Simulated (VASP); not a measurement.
**A point defect in a supercell of CoSn**

Wanted: what a point defect costs in CoSn and how the lattice relaxes round it. The start is a computed cell from the Materials Project.

Method: r2SCAN, spin-polarised from a ferromagnetic start; plane waves and PAW (Sn, Co), in the first sound run; inputs show where later runs differ, in VASP 6.6.1.

## 1. The host crystal

Symmetry: P6/mmm, No. 191, hexagonal system. The conventional cell has a = 5.246 Å, b = 5.246 Å, c = 4.188 Å, α = 90.00°, β = 90.00°, γ = 120.00°. Nearest to Sn lie 6 Co at 2.62 Å. Sn has 6 Co at 2.58 Å nearest. Co has 6 Sn at 2.58 to 2.62 Å and 4 Co at 2.62 Å nearest. Farther neighbours are not listed.

Structure file:

```cif
data_structure
_symmetry_space_group_name_H-M 'P 1'
_symmetry_Int_Tables_number 1
_cell_length_a 5.2460
_cell_length_b 5.2460
_cell_length_c 4.1876
_cell_angle_alpha 90.000
_cell_angle_beta 90.000
_cell_angle_gamma 120.000
_cell_volume 99.81
loop_
_atom_site_label
_atom_site_type_symbol
_atom_site_fract_x
_atom_site_fract_y
_atom_site_fract_z
_atom_site_occupancy
Sn1 Sn 0.00000 0.00000 0.00000 1
Sn2 Sn 0.33333 0.66667 0.50000 1
Sn3 Sn 0.66667 0.33333 0.50000 1
Co4 Co 0.50000 0.00000 0.00000 1
Co5 Co 0.50000 0.50000 0.00000 1
Co6 Co 0.00000 0.50000 0.00000 1
```

## 2. Relaxing the host crystal

First cell and atoms are relaxed at a raised cutoff, so that later runs start from this functional's own cell.

INCAR reads:

```
SYSTEM = CoSn
PREC = Accurate
ENCUT = 350
EDIFF = 1E-06
NELM = 120
ISMEAR = 1
SIGMA = 0.15
LREAL = .FALSE.
ALGO = Normal
METAGGA = R2SCAN
LASPH = .TRUE.
NBANDS = 32
ISPIN = 2
MAGMOM = 0 0 0 2 2 2
LMAXMIX = 4
LORBIT = 11
LWAVE = .FALSE.
LCHARG = .FALSE.
KPAR = 4
IBRION = 2
NSW = 40
ISIF = 3
EDIFFG = -0.02
POTIM = 0.4
```

POSCAR reads:

```
CoSn
1.0
    5.2460399276      0.0000000000      0.0000000000
   -2.6230199638      4.5432038466      0.0000000000
    0.0000000000      0.0000000000      4.1875903000
Sn Co
3 3
Direct
    0.0000000000      0.0000000000      0.0000000000
    0.3333333333      0.6666666667      0.5000000000
    0.6666666667      0.3333333333      0.5000000000
    0.5000000000      0.0000000000      0.0000000000
    0.5000000000      0.5000000000      0.0000000000
    0.0000000000      0.5000000000      0.0000000000
```

KPOINTS reads:

```
Automatic mesh
0
Gamma
5 5 6
0 0 0
```

The projector-augmented-wave data sets are Sn and Co (PBE family, release 64).

Command:

```sh
> mpirun -np 4 vasp_std
```

The program printed:

```text
[banner, memory and clock lines left out]
running    4 mpi-ranks, on    1 nodes
 distrk:  each k-point on    1 cores,    4 groups
 distr:  one band on    1 cores,    1 groups

 POSCAR found type information on POSCAR SnCo
 POSCAR found :  2 types and       6 ions
|                                                                             |
|               ----> ADVICE to this user running VASP <----                  |
|                                                                             |
|     You enforced a specific xc type in the INCAR file but a different       |
|     [... a line on the potential file left out ...]
|     I HOPE YOU KNOW WHAT YOU ARE DOING!                                     |
|                                                                             |

 LDA part: xc-table for (None), standard interpolation
 POSCAR, INCAR and KPOINTS ok, starting setup
 FFT: planning ... GRIDC
 FFT: planning ... GRID_SOFT
 FFT: planning ... GRID
 WAVECAR not read
 entering main loop
       N       E                     dE             d eps       ncg     rms          rms(c)
DAV:   1     0.123920956909E+03    0.12392E+03   -0.12757E+04  2560   0.941E+02
DAV:   2    -0.108307477223E+03   -0.23223E+03   -0.21840E+03  2640   0.248E+02
DAV:   3    -0.120124927481E+03   -0.11817E+02   -0.11438E+02  3144   0.710E+01
DAV:   4    -0.120302198221E+03   -0.17727E+00   -0.17707E+00  2872   0.861E+00
DAV:   5    -0.120308616472E+03   -0.64183E-02   -0.64180E-02  3944   0.138E+00    0.187E+01
DAV:   6    -0.122120785395E+03   -0.18122E+01   -0.49541E+01  2896   0.102E+02    0.288E+01
DAV:   7    -0.113441202397E+03    0.86796E+01   -0.21554E+01  3032   0.606E+01    0.618E+00
DAV:   8    -0.113581197178E+03   -0.13999E+00   -0.24477E+00  3576   0.118E+01    0.317E+00
DAV:   9    -0.113569777036E+03    0.11420E-01   -0.26312E-01  2968   0.426E+00    0.177E+00
DAV:  10    -0.113594904582E+03   -0.25128E-01   -0.10310E-01  3240   0.300E+00    0.148E+00
DAV:  11    -0.113612083091E+03   -0.17179E-01   -0.13183E-02  3552   0.902E-01    0.177E+00
DAV:  12    -0.113575441853E+03    0.36641E-01   -0.37044E-02  3408   0.171E+00    0.126E+00
DAV:  13    -0.113552169572E+03    0.23272E-01   -0.75128E-02  3600   0.215E+00    0.551E-01
DAV:  14    -0.113554278452E+03   -0.21089E-02   -0.30174E-02  3608   0.159E+00    0.396E-01
DAV:  15    -0.113553359046E+03    0.91941E-03   -0.19596E-02  3624   0.141E+00    0.509E-01
DAV:  16    -0.113549678570E+03    0.36805E-02   -0.55106E-03  3528   0.668E-01    0.638E-01
DAV:  17    -0.113553468983E+03   -0.37904E-02   -0.34398E-03  3440   0.596E-01    0.455E-01
DAV:  18    -0.113557519175E+03   -0.40502E-02   -0.19188E-02  3624   0.120E+00    0.153E-01
DAV:  19    -0.113558171780E+03   -0.65261E-03   -0.39548E-03  3600   0.683E-01    0.187E-01
DAV:  20    -0.113558590172E+03   -0.41839E-03   -0.15424E-03  3688   0.387E-01    0.906E-02
DAV:  21    -0.113558722059E+03   -0.13189E-03   -0.29413E-03  3496   0.583E-01    0.393E-02
DAV:  22    -0.113558818526E+03   -0.96467E-04   -0.49875E-04  3648   0.180E-01    0.289E-02
DAV:  23    -0.113558836593E+03   -0.18066E-04   -0.18769E-04  3512   0.143E-01    0.223E-02
DAV:  24    -0.113558868930E+03   -0.32337E-04   -0.20885E-04  3776   0.144E-01    0.190E-02
DAV:  25    -0.113558909583E+03   -0.40654E-04   -0.12220E-04  3760   0.106E-01    0.295E-02
DAV:  26    -0.113558964716E+03   -0.55133E-04   -0.13469E-04  3624   0.111E-01    0.446E-02
DAV:  27    -0.113558974647E+03   -0.99309E-05   -0.15368E-05  2736   0.332E-02    0.505E-02
DAV:  28    -0.113558983576E+03   -0.89292E-05   -0.13826E-06  1592   0.134E-02    0.513E-02
DAV:  29    -0.113558927232E+03    0.56345E-04   -0.93806E-05  3464   0.107E-01    0.469E-02
DAV:  30    -0.113558890762E+03    0.36470E-04   -0.10017E-04  3704   0.101E-01    0.375E-02
DAV:  31    -0.113558872573E+03    0.18188E-04   -0.49388E-05  3624   0.691E-02    0.299E-02
DAV:  32    -0.113558865817E+03    0.67565E-05   -0.53350E-06  2704   0.213E-02    0.258E-02
DAV:  33    -0.113558865329E+03    0.48751E-06   -0.13525E-06  1448   0.109E-02
   1 F= -.11355887E+03 E0= -.11355918E+03  d E =-.113559E+03  mag=     2.1691
 curvature:   0.00 expect dE= 0.000E+00 dE for cont linesearch  0.000E+00
 trial: gam= 0.00000 g(F)=  0.724E-46 g(S)=  0.305E-01 ort = 0.000E+00 (trialstep = 0.100E+01)
 search vector abs. value=  0.305E-01
 bond charge predicted
       N       E                     dE             d eps       ncg     rms          rms(c)
DAV:   1    -0.113827728922E+03   -0.26886E+00   -0.26399E+00  3008   0.182E+01    0.460E+00
DAV:   2    -0.114423212185E+03   -0.59548E+00   -0.54001E+00  2992   0.285E+01    0.758E+00
DAV:   3    -0.113546165597E+03    0.87705E+00   -0.23257E+00  2984   0.192E+01    0.928E-01
DAV:   4    -0.113568429581E+03   -0.22264E-01   -0.57280E-02  2584   0.143E+00    0.533E-01
DAV:   5    -0.113565655926E+03    0.27737E-02   -0.55425E-03  3544   0.688E-01    0.121E-01
DAV:   6    -0.113565844702E+03   -0.18878E-03   -0.93389E-04  2920   0.239E-01    0.115E-01
DAV:   7    -0.113566035681E+03   -0.19098E-03   -0.22947E-04  3568   0.127E-01    0.143E-01
DAV:   8    -0.113565889099E+03    0.14658E-03   -0.75798E-05  3336   0.855E-02    0.133E-01
DAV:   9    -0.113565610598E+03    0.27850E-03   -0.56867E-04  3776   0.217E-01    0.580E-02
DAV:  10    -0.113565641304E+03   -0.30706E-04   -0.31622E-04  3672   0.149E-01    0.207E-02
DAV:  11    -0.113565652355E+03   -0.11052E-04   -0.32640E-05  2912   0.456E-02    0.864E-03
DAV:  12    -0.113565653513E+03   -0.11582E-05   -0.81079E-06  2464   0.221E-02    0.450E-03
DAV:  13    -0.113565654325E+03   -0.81125E-06   -0.43872E-06  1568   0.148E-02
   2 F= -.11356565E+03 E0= -.11356560E+03  d E =-.678900E-02  mag=     1.9524
[...]
3 F= -.11356828E+03 E0= -.11356820E+03  d E =-.941426E-02  mag=     2.0127
 curvature:  -0.33 expect dE=-0.152E-02 dE for cont linesearch -0.138E-05
 trial: gam= 0.13781 g(F)=  0.211E-46 g(S)=  0.455E-02 ort = 0.355E-03 (trialstep = 0.928E+00)
 search vector abs. value=  0.523E-02
 bond charge predicted
       N       E                     dE             d eps       ncg     rms          rms(c)
DAV:   1    -0.113578029767E+03   -0.97495E-02   -0.21337E-01  3016   0.306E+00    0.612E-01
DAV:   2    -0.113576663408E+03    0.13664E-02   -0.28427E-02  3000   0.233E+00    0.638E-01
DAV:   3    -0.113571682500E+03    0.49809E-02   -0.14598E-02  3048   0.171E+00    0.284E-01
DAV:   4    -0.113572145657E+03   -0.46316E-03   -0.31008E-03  3384   0.509E-01    0.251E-01
DAV:   5    -0.113572474140E+03   -0.32848E-03   -0.35497E-04  3032   0.146E-01    0.301E-01
DAV:   6    -0.113571443300E+03    0.10308E-02   -0.13096E-03  3160   0.364E-01    0.236E-01
DAV:   7    -0.113570785617E+03    0.65768E-03   -0.10673E-03  3592   0.312E-01    0.131E-01
DAV:   8    -0.113570689527E+03    0.96090E-04   -0.25463E-04  3624   0.142E-01    0.728E-02
DAV:   9    -0.113570693222E+03   -0.36952E-05   -0.15008E-04  3656   0.920E-02    0.544E-02
DAV:  10    -0.113570679781E+03    0.13441E-04   -0.21655E-04  3832   0.107E-01    0.292E-02
DAV:  11    -0.113570679361E+03    0.42017E-06   -0.51093E-05  3864   0.509E-02    0.130E-02
DAV:  12    -0.113570684182E+03   -0.48211E-05   -0.81429E-05  3712   0.571E-02    0.634E-03
DAV:  13    -0.113570682328E+03    0.18540E-05   -0.15453E-05  3216   0.246E-02    0.823E-03
DAV:  14    -0.113570679267E+03    0.30614E-05   -0.31386E-06  1704   0.176E-02    0.490E-03
DAV:  15    -0.113570678991E+03    0.27603E-06   -0.33342E-06  1464   0.132E-02
   4 F= -.11357068E+03 E0= -.11357060E+03  d E =-.239940E-02  mag=     2.0587
 trial-energy change:   -0.002399  1 .order   -0.002412   -0.004271   -0.000552
 step:   1.0693(harm=  1.0661)  dis= 0.00000  next Energy=  -113.570721 (dE=-0.244E-02)
 reached required accuracy - stopping structural energy minimisation
```

Run time: 4.9 min. Hardware: 4 MPI ranks of Intel Xeon Platinum 8259CL at 2.50GHz (Skylake/Cascade Lake), shared host; peak memory 0.99 GiB; 20 min of CPU time.

The logs omit lines about the potential files and the build; timing stands in the text.

Parts of OUTCAR (step 2):

```text
ion  position               nearest neighbor table
   1  0.000  0.000  0.000-   4 2.62   4 2.62   6 2.62   6 2.62   5 2.62   5 2.62   3 3.68   3 3.68
                             2 3.68   2 3.68   2 3.68   3 3.68   2 3.68   3 3.68   2 3.68   3 3.68
   2  0.333  0.667  0.500-   6 2.58   6 2.58   4 2.58   4 2.58   5 2.58   5 2.58   3 3.03   3 3.03
                             3 3.03   1 3.68   1 3.68   1 3.68   1 3.68   1 3.68   1 3.68
   3  0.667  0.333  0.500-   6 2.58   6 2.58   4 2.58   4 2.58   5 2.58   5 2.58   2 3.03   2 3.03
                             2 3.03   1 3.68   1 3.68   1 3.68   1 3.68   1 3.68   1 3.68
   4  0.500  0.000  0.000-   2 2.58   3 2.58   2 2.58   3 2.58   1 2.62   1 2.62   6 2.62   5 2.62
                             5 2.62   6 2.62
   5  0.500  0.500  0.000-   2 2.58   3 2.58   2 2.58   3 2.58   6 2.62   6 2.62   1 2.62   4 2.62
                             4 2.62   1 2.62
   6  0.000  0.500  0.000-   2 2.58   3 2.58   2 2.58   3 2.58   5 2.62   5 2.62   1 2.62   1 2.62
                             4 2.62   4 2.62

  LATTYP: Found a hexagonal cell.
 ALAT       =     5.2460399276
 C/A-ratio  =     0.7982383584

 Subroutine GETGRP returns: Found 24 space group operations
 (whereof 24 operations were pure point group operations)

The static configuration has the point symmetry D_6h.

 Found     20 irreducible k-points:

   k-points           NKPTS =     20   k-points in BZ     NKDIM =     20   number of bands    NBANDS=     32

   dimension x,y,z NGX =    32 NGY =   32 NGZ =   28
   dimension x,y,z NGXF=    64 NGYF=   64 NGZF=   56

   ENCUT  =  350.0 eV  25.72 Ry    5.07 a.u.   8.00  8.00  6.39*2*pi/ulx,y,z

   NELECT =      39.0000    total number of electrons

 k-points in reciprocal lattice and weights: Automatic mesh
   0.00000000  0.00000000  0.00000000       0.007
   0.20000000  0.00000000  0.00000000       0.040
   0.40000000  0.00000000  0.00000000       0.040
   0.20000000  0.20000000  0.00000000       0.040
   0.40000000  0.20000000  0.00000000       0.040
   0.00000000  0.00000000  0.16666667       0.013
   0.20000000  0.00000000  0.16666667       0.080
   0.40000000  0.00000000  0.16666667       0.080
   0.20000000  0.20000000  0.16666667       0.080
[...]
0.20000000  0.20000000  0.50000000       0.040
   0.40000000  0.20000000  0.50000000       0.040

 average (electrostatic) potential at core
       1 -45.1794       2 -44.9355       3 -44.9355       4 -85.0072       5 -85.0072
       6 -85.0072

 E-fermi :   8.0613

 spin component 1
 k-point     1 :       0.0000    0.0000    0.0000
  band No.  band energies     occupation
    ...
     17       6.7943      1.00000
     18       6.9471      1.00000
     19       6.9471      1.00000
     20       7.7085      1.00219
     21       7.9449      0.98349
     22       8.7585     -0.00000
     23       8.7586     -0.00000
     24      10.6681     -0.00000
     25      11.6317      0.00000
     26      13.2885      0.00000
    ...

 k-point     2 :       0.2000    0.0000    0.0000
  band No.  band energies     occupation
    ...
     16       6.4607      1.00000
     17       6.6961      1.00000
     18       6.9286      1.00000
     19       7.2568      1.00000
     20       7.7730      1.01022
     21       8.4907     -0.00020
     22       9.0906     -0.00000
     23       9.5604     -0.00000
     24      11.0779      0.00000
     25      11.3205      0.00000
    ...

 k-point     3 :       0.4000    0.0000    0.0000
  band No.  band energies     occupation
    ...
     15       6.2697      1.00000
     16       6.4286      1.00000
     17       6.4509      1.00000
     18       6.9172      1.00000
     19       7.9100      1.02598
     20       8.1685      0.03498
     21       9.2281     -0.00000
     22       9.9101     -0.00000
     23      10.4388     -0.00000
     24      10.4511     -0.00000
    ...

 k-point     4 :       0.2000    0.2000    0.0000
  band No.  band energies     occupation
    ...
     16       6.4797      1.00000
     17       6.5487      1.00000
     18       6.8561      1.00000
     19       7.9100      1.02596
     20       7.9633      0.94230
     21       8.4964     -0.00016
     22      10.1276     -0.00000
     23      10.8472     -0.00000
     24      10.9229     -0.00000
     25      11.0980      0.00000
    ...

 k-point     5 :       0.4000    0.2000    0.0000
  band No.  band energies     occupation
    ...
     14       6.1650      1.00000
     15       6.2359      1.00000
     16       6.3404      1.00000
     17       6.4981      1.00000
     18       6.8150      1.00000
     19       8.1742      0.02307
     20       8.9111     -0.00000
     21       9.0430     -0.00000
     22       9.5508     -0.00000
     23       9.7011     -0.00000
    ...

 k-point     6 :       0.0000    0.0000    0.1667
  band No.  band energies     occupation
    ...
     17       6.7828      1.00000
     18       6.9263      1.00000
     19       6.9264      1.00000
     20       7.7087      1.00220
     21       8.0076      0.78224
     22       8.4025     -0.00298
     23       8.4026     -0.00298
     24      10.7282     -0.00000
     25      11.8345      0.00000
     26      11.9934      0.00000
    ...

  Total       -0.0571467     -0.0571467      0.0633726      0.0000000      0.0000000      0.0000000
  in kB       -0.9079249     -0.9079249      1.0068388      0.0000000      0.0000000      0.0000000
  external PRESSURE =      -0.2696703 kB  Pullay stress =       0.0000000 kB

  energy-cutoff  :      350.00
  volume of cell :      100.84
      direct lattice vectors                 reciprocal lattice vectors
     5.241907358  0.000000000 -0.000000000     0.190770254  0.110141258  0.000000000
    -2.620953679  4.539624937  0.000000000    -0.000000000  0.220282515 -0.000000000
    -0.000000000  0.000000000  4.237821279     0.000000000 -0.000000000  0.235970310

 POSITION                                       TOTAL-FORCE (eV/Angst)
 -----------------------------------------------------------------------------------
      0.00000      0.00000      0.00000         0.000000      0.000000      0.000000
     -0.00000      3.02642      2.11891        -0.000000      0.000000     -0.000000
      2.62095      1.51321      2.11891         0.000000      0.000000      0.000000
     -0.00000      4.53962      0.00000         0.000000     -0.000000      0.000000
      1.31048      2.26981      0.00000         0.000000     -0.000000      0.000000
     -1.31048      2.26981      0.00000         0.000000      0.000000      0.000000
 -----------------------------------------------------------------------------------
    total drift:                               -0.000000      0.000000     -0.000000

  FREE ENERGIE OF THE ION-ELECTRON SYSTEM (eV)
  ---------------------------------------------------
  free  energy   TOTEN  =      -113.5706789907 eV

  energy  without entropy=     -113.5704474487  energy(sigma->0) =     -113.57060181

 reached required accuracy - stopping structural energy minimisation

 total charge
# of ion       s       p       d       tot
------------------------------------------
    1        1.363   1.685   0.215   3.263
    2        1.323   1.857   0.289   3.469
    3        1.323   1.857   0.289   3.469
    4        0.419   0.498   7.440   8.357
    5        0.419   0.498   7.440   8.357
    6        0.419   0.498   7.440   8.357
--------------------------------------------------
tot          5.266   6.893  23.112  35.271

 magnetization (x)
# of ion       s       p       d       tot
------------------------------------------
    1       -0.001  -0.084   0.003  -0.081
    2       -0.003  -0.045  -0.015  -0.063
    3       -0.003  -0.045  -0.015  -0.063
    4        0.001  -0.003   0.764   0.763
    5        0.001  -0.003   0.764   0.763
    6        0.001  -0.003   0.764   0.763
--------------------------------------------------
tot         -0.001  -0.182   2.265   2.082

[... 6 further parts left out ...]
```

CONTCAR:

```
CoSn
   1.00000000000000
     5.2419073583511020    0.0000000000000000   -0.0000000000000000
    -2.6209536791755510    4.5396249366474812    0.0000000000000000
    -0.0000000000000000    0.0000000000000000    4.2378212793948595
  Sn              Co
     3     3
Direct
     0.0000000000000000    0.0000000000000000    0.0000000000000000
     0.3333333332999970    0.6666666667000030    0.5000000000000000
     0.6666666667000030    0.3333333332999970    0.5000000000000000
     0.5000000000000000    1.0000000000000000    0.0000000000000000
     0.5000000000000000    0.5000000000000000    0.0000000000000000
     0.0000000000000000    0.5000000000000000    0.0000000000000000
```

The magnetic state follows from one typed start and may not be the lowest. The k-mesh is coarse for a metal. SCAN-type functionals tend to overstate the moments of itinerant magnets. The PAW data sets were made with PBE, which is usual practice but a small mismatch for other functionals. The data set Sn keeps the semicore shell frozen, which is cheaper and a little less accurate. The run keeps the 24 symmetry operations of its start, so it cannot find a distortion of lower symmetry.

Step by step:

| step | energy less that of the first step (eV) | largest force (eV/Å) | pressure (GPa) | volume (Å³) |
| --- | --- | --- | --- | --- |
| 1 | 0.0000 | 0.0000 | 1.65 | 99.81 |
| 2 | -0.0068 | 0.0000 | -1.44 | 101.79 |
| 3 | -0.0094 | 0.0000 | -0.43 | 101.08 |
| 4 | -0.0118 | 0.0000 | -0.03 | 100.84 |

| conventional cell, symmetrised | before | after | change |
| --- | --- | --- | --- |
| a (Å) | 5.246 | 5.242 | -0.1 % |
| b (Å) | 5.246 | 5.242 | -0.1 % |
| c (Å) | 4.188 | 4.238 | +1.2 % |
| volume (Å³/atom) | 16.63 | 16.81 | +1.0 % |

The relaxed structure:

```xyz
6
Lattice="5.2419 0.0000 0.0000 -2.6210 4.5396 0.0000 0.0000 0.0000 4.2378" Properties=species:S:1:pos:R:3 pbc="T T T"
Sn    0.0000    0.0000    0.0000
Sn    0.0000    3.0264    2.1189
Sn    2.6210    1.5132    2.1189
Co    2.6210    0.0000    0.0000
Co    1.3105    2.2698    0.0000
Co   -1.3105    2.2698    0.0000
```

Numbers from this step:

| Item | Value |
| --- | --- |
| electronic cycles | 74 |
| electrons | 39 |
| free energy (TOTEN) | -113.5707 eV |
| energy at zero smearing | -113.5706 eV |
| Fermi energy | 8.061 eV |
| moment of the cell, from the last line of the log | 2.059 μB |
| labelled metallic, from the levels on this mesh | yes |

Spin moment in the PAW sphere by atom:

| atom | spin moment in the PAW sphere (μB) |
| --- | --- |
| Sn1 | -0.081 |
| Sn2 | -0.063 |
| Sn3 | -0.063 |
| Co4 | 0.763 |
| Co5 | 0.763 |
| Co6 | 0.763 |

The run ended after 4 ionic steps, 0.012 eV below its first step, once forces and stress met EDIFFG = -0.02.

(Continued in part 2 of 3.)

[Lines on the potential files, build, host, timing and source positions are cut from VASP's logs without a mark.]

[Logs are printed without paths, hosts, clocks, repeated set-up lines and the standing remarks that a program may print on its own settings, such as how far it seeks lower states.]

[Hosts, paths, dates, database ids (printed as entryN), source tags and the programs' standing remarks are cut or masked in the printed files.]

[In band tables of VASP the shares of atoms and orbitals are scaled to a sum of 1 inside the atoms' spheres.]

[Runs that stopped without an error message from VASP are left out.]
